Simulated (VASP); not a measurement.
# Si (P6_3/mmc) in VASP: further runs, part 2 of 2

VASP 6.6.1.

### 5 Relaxation of cell and atoms, PBE+D3(BJ), target pressure 10 GPa, at which the enthalpy is minimised

This run uses another cell than the first one, of 20.13 Å³/atom, 1.106 times its volume.

File INCAR:

```
PREC = Accurate
ENCUT = 600
EDIFF = 1E-6
ISMEAR = -1
SIGMA = 0.1
LREAL = F
LASPH = T
NELM = 80
ALGO = Normal
ISIF = 3
LWAVE = F
LCHARG = F
GGA = PE
IVDW = 12
IBRION = 2
NSW = 80
EDIFFG = -0.01
PSTRESS = 100.0
```

File KPOINTS:

```
regular mesh
0
Gamma
  8 8 4
```

File POSCAR:

```
Si
1.0
    3.8313174600      0.0000000000      0.0000000000
   -1.9156587300      3.3180182500      0.0000000000
    0.0000000000      0.0000000000      6.3326220000
Si
4
Direct
    0.3333333301      0.6666666707      0.0630095006
    0.6666666699      0.3333333293      0.5630095006
    0.3333333301      0.6666666707      0.4369904994
    0.6666666699      0.3333333293      0.9369904994
```

Potentials or basis: VASP PAW PBE potentials, release 64 (Si).

Command:

```console
cat potpaw_PBE.64/Si/POTCAR > POTCAR
mpirun -np 1 vasp_std > vasp.out
```

OUTCAR:

```text
PREC = Accurate
   ENCUT = 600
   EDIFF = 1E-6
   ISMEAR = -1
   LREAL = F
   LASPH = T
   NELM = 80
   ISIF = 3
   GGA = PE
   IVDW = 12
   IBRION = 2
   NSW = 80
   EDIFFG = -0.01
   PSTRESS = 100.0
 IVDW          = 12

 ion  position               nearest neighbor table
   1  0.333  0.667  0.063-   4 2.35   4 2.35   4 2.35   3 2.37
   2  0.667  0.333  0.563-   3 2.35   3 2.35   3 2.35   4 2.37
   3  0.333  0.667  0.437-   2 2.35   2 2.35   2 2.35   1 2.37
   4  0.667  0.333  0.937-   1 2.35   1 2.35   1 2.35   2 2.37

  LATTYP: Found a hexagonal cell.
 ALAT       =     3.8313174600
 C/A-ratio  =     1.6528575526

  Lattice vectors:

 A1 = (   3.8313174600,   0.0000000000,   0.0000000000)
 A2 = (  -1.9156587300,   3.3180182500,   0.0000000000)
 A3 = (   0.0000000000,   0.0000000000,   6.3326220000)

Analysis of symmetry for initial positions (statically):
=====================================================================
 Subroutine PRICEL returns:
 Original cell was already a primitive cell.

 Routine SETGRP: Setting up the symmetry group for a
 hexagonal supercell.

 Subroutine GETGRP returns: Found 24 space group operations
 (whereof 12 operations were pure point group operations)
 out of a pool of 24 trial point group operations.

The static configuration has the point symmetry D_3d.
 The point group associated with its full space group is D_6h.

Analysis of symmetry for dynamics (positions and initial velocities):
=====================================================================
 Subroutine PRICEL returns:
 Original cell was already a primitive cell.

 Routine SETGRP: Setting up the symmetry group for a
 hexagonal supercell.

 Subroutine GETGRP returns: Found 24 space group operations
 (whereof 12 operations were pure point group operations)
 out of a pool of 24 trial point group operations.

The dynamic configuration has the point symmetry D_3d.
 The point group associated with its full space group is D_6h.

 Subroutine INISYM returns: Found 24 space group operations
 (whereof 12 operations are pure point group operations),
 and found     1 'primitive' translations

----------------------------------------------------------------------------------------
[... 119 lines left out ...]
  Fermi-wavevector in a.u.,A,eV,Ry     =   0.955384  1.805414 12.418837  0.912759
  Thomas-Fermi vector in A             =   2.084217
   LORBIT       =      0    0 simple, 1 ext, 2 COOP (PROOUT), +10 PAW based schemes
   GGA     = PE    functional components
   LHFCALC =     F    Hartree Fock is set to
   AEXX    =    0.0000 exact exchange contribution
   IVDW    =    12    specifies the selected vdW correction
   LEPSILON=     F    determine dielectric tensor
   LRPA    =     F    only Hartree local field effects (RPA)
 conjugate gradient relaxation of ions
 non-spin polarized calculation
  energy-cutoff  :      600.00
  volume of cell :       80.50
 maximum number of plane-waves:      2738
 NGX is ok and might be reduce to    32
   NGX = 15   NGY = 15   NGZ = 25

--------------------------------------- Ionic step        1  -------------------------------------------

 number of electron      16.0000000 magnetization

 Free energy of the ion-electron system (eV)
  ---------------------------------------------------
  ext. energy  EPLUGINS =         0.00000000
  ---------------------------------------------------
  free energy    TOTEN  =       -21.64805551 eV

  energy without entropy =      -21.64525164  energy(sigma->0) =      -21.64665358

------------------------ aborting loop because EDIFF is reached ----------------------------------------

 Edisp (eV)   -1.24763

 E8    (eV) :    -0.5167
[... 35 lines left out ...]
--------------------------------------- Ionic step        2  -------------------------------------------

 number of electron      16.0000000 magnetization

 E-fermi :   8.2911     XC(G=0): -10.2233

 val. band max:        8.0607433696   @ k =   0.1250   0.0000   0.0000
 cond. band min:       8.3093401413   @ k =   0.5000   0.0000   0.0000
 fundamental gap:      0.2485967717
 Fermi energy:         8.2910937524

 k-point     1 :       0.0000    0.0000    0.0000
  band No.  band energies     occupation
      1      -5.4248      2.00000
      2      -2.5696      2.00000
      3      -0.0120      2.00000
      4       6.5873      2.00000
      5       6.5873      2.00000
      6       7.9597      1.92981
      7       8.4553      0.32446
      8       8.4553      0.32446
      9      10.0034      0.00000
     10      10.2533      0.00000
     11      10.2533      0.00000
     12      10.8813      0.00000
[... 608 lines left out ...]
--------------------------------------- Ionic step        8  -------------------------------------------

 number of electron      15.9999999 magnetization

 Free energy of the ion-electron system (eV)
  ---------------------------------------------------
  ext. energy  EPLUGINS =         0.00000000
  ---------------------------------------------------
  free energy    TOTEN  =       -21.32386265 eV

  energy without entropy =      -21.31901284  energy(sigma->0) =      -21.32143775

 E-fermi :   7.1879     XC(G=0):  -9.7846

 val. band max:        7.1551918561   @ k =   0.0000   0.0000   0.0000
 cond. band min:       7.3294551778   @ k =   0.5000   0.0000   0.0000
 fundamental gap:      0.1742633217
 Fermi energy:         7.1879055272

 k-point     1 :       0.0000    0.0000    0.0000
  band No.  band energies     occupation
      1      -5.8248      2.00000
      2      -3.2827      2.00000
      3      -0.6504      2.00000
      4       5.4783      2.00000
      5       5.4783      2.00000
      6       6.6982      1.98518
      7       7.1552      1.16213
      8       7.1552      1.16213
      9       8.4570      0.00001
     10       9.0725      0.00000
     11       9.0725      0.00000
     12       9.5495      0.00000
[... 384 lines left out ...]
  energy  without entropy=      -22.7006048443  energy(sigma->0) =      -22.70302975

  enthalpy is  TOTEN    =       -18.1622704940 eV   P V=        4.5431841659

 reached required accuracy - stopping structural energy minimisation
```

OSZICAR:

```text
N       E                     dE             d eps       ncg     rms          rms(c)
DAV:   1     0.371468698032E+02    0.37147E+02   -0.68559E+03   720   0.124E+03
DAV:   2    -0.196664938493E+02   -0.56813E+02   -0.52369E+02  1080   0.152E+02
DAV:   3    -0.219720699386E+02   -0.23056E+01   -0.22835E+01   924   0.304E+01
[... 54 lines left out ...]
       N       E                     dE             d eps       ncg     rms          rms(c)
DAV:   1    -0.213239376753E+02    0.13959E-02   -0.18193E-03   748   0.271E-01    0.362E-02
DAV:   2    -0.213238834004E+02    0.54275E-04   -0.98655E-05   872   0.733E-02    0.174E-02
DAV:   3    -0.213238623294E+02    0.21071E-04   -0.57075E-05   848   0.468E-02    0.485E-03
DAV:   4    -0.213238626540E+02   -0.32460E-06   -0.67053E-06   712   0.173E-02
   8 F= -.18162270E+02 E0= -.18159846E+02  d E =-.110141E-03
```

CONTCAR:

```text
Si
   1.00000000000000
     3.7027169963012336   -0.0000000000000000    0.0000000000000000
    -1.8513584981506168    3.2066469814575709   -0.0000000000000000
     0.0000000000000000    0.0000000000000000    6.1305473852592476
  Si
     4
Direct
     0.3333333300999968    0.6666666707000033    0.0633459908825549
     0.6666666699000032    0.3333333292999967    0.5633459908825549
     0.3333333300999968    0.6666666707000033    0.4366540091174451
     0.6666666699000032    0.3333333292999967    0.9366540091174451

  0.00000000E+00  0.00000000E+00  0.00000000E+00
  0.00000000E+00  0.00000000E+00  0.00000000E+00
  0.00000000E+00  0.00000000E+00  0.00000000E+00
  0.00000000E+00  0.00000000E+00  0.00000000E+00
```

Wall time 3.8 min (1 thread of AMD EPYC 7R13, shared host); peak memory 0.21 GiB.

What came out:

```yaml
Free_energy: -22.7055 eV
Relaxed_volume: 18.20 Å³/atom
Relaxed_cell: a = 3.703 Å, b = 3.703 Å, c = 6.131 Å, α = 90.00°, β = 90.00°, γ = 120.00°
Space_group_after_relaxing_to_0.05_Å: P6_3/mmc (No. 194)
Energy_change_on_relaxing_the_enthalpy_is_what_falls: +47.6 meV/atom
Ionic_steps: 8
Pressure_after_relaxing: 10.0 GPa
Largest_force_after_relaxing: 0.009 eV/Å
Band_gap_on_the_k_mesh: 0.17 eV, indirect (least direct gap 1.30 eV)
Dispersion_energy_per_atom: -0.345 eV
```

Forces in eV/Å, atoms in the order of the input:
```
Si   0.000  0.000  0.009
Si   0.000  0.000  0.009
Si   0.000  0.000 -0.009
Si   0.000  0.000 -0.009
```

The path:
| step | energy change (eV) | largest force (eV/Å) | pressure (GPa) | volume (Å³) |
| --- | --- | --- | --- | --- |
| 1 | 0.0000 | 0.0020 | -1.07 | 80.50 |
| 2 | 1.0277 | 0.1232 | 27.59 | 65.36 |
| 3 | 0.1822 | 0.0471 | 9.73 | 72.93 |
| 4 | 0.1912 | 0.0483 | 9.99 | 72.78 |
| 5 | 0.2006 | 0.0495 | 10.27 | 72.63 |
| 6 | 0.1822 | 0.0136 | 9.72 | 72.92 |
| 7 | 0.1892 | 0.0107 | 9.93 | 72.81 |
| 8 | 0.1902 | 0.0087 | 9.96 | 72.79 |

Final structure:
```cif
data_structure
_symmetry_space_group_name_H-M 'P 1'
_symmetry_Int_Tables_number 1
_cell_length_a 3.7027
_cell_length_b 3.7027
_cell_length_c 6.1305
_cell_angle_alpha 90.000
_cell_angle_beta 90.000
_cell_angle_gamma 120.000
_cell_volume 72.79
loop_
_atom_site_label
_atom_site_type_symbol
_atom_site_fract_x
_atom_site_fract_y
_atom_site_fract_z
_atom_site_occupancy
Si1 Si 0.33333 0.66667 0.06335 1
Si2 Si 0.66667 0.33333 0.56335 1
Si3 Si 0.33333 0.66667 0.43665 1
Si4 Si 0.66667 0.33333 0.93665 1
```

Caveat: the cell is relaxed towards a set pressure, so the enthalpy falls and the energy may rise.

### 6 Overview

```tsv
task	cell	cutoff (eV)	target pressure	gap on the mesh (eV)	pressure (GPa)	largest force (eV/Å)
single point	P6_3/mmc, 18.2 Å³/atom	520	-	0.18	9.9	-
single point	P6_3/mmc, 19.9 Å³/atom	520	-	0.39	-0.1	-
relaxation of cell and atoms	relaxed	600	-	0.39	0.0	0.01
relaxation of cell and atoms	relaxed to 10 GPa	600	10 GPa	0.17	10.0	0.01
```

Alike in all rows: level PBE+D3(BJ); potentials or basis VASP PAW PBE potentials, release 64 (Si); no spin polarisation; k mesh 8 × 8 × 4; smearing fermi-dirac 0.1 eV.

Caveats: the cell is relaxed towards a set pressure, so the enthalpy falls and the energy may rise (some runs).

Absolute energies hang on the potentials; compare differences alone.
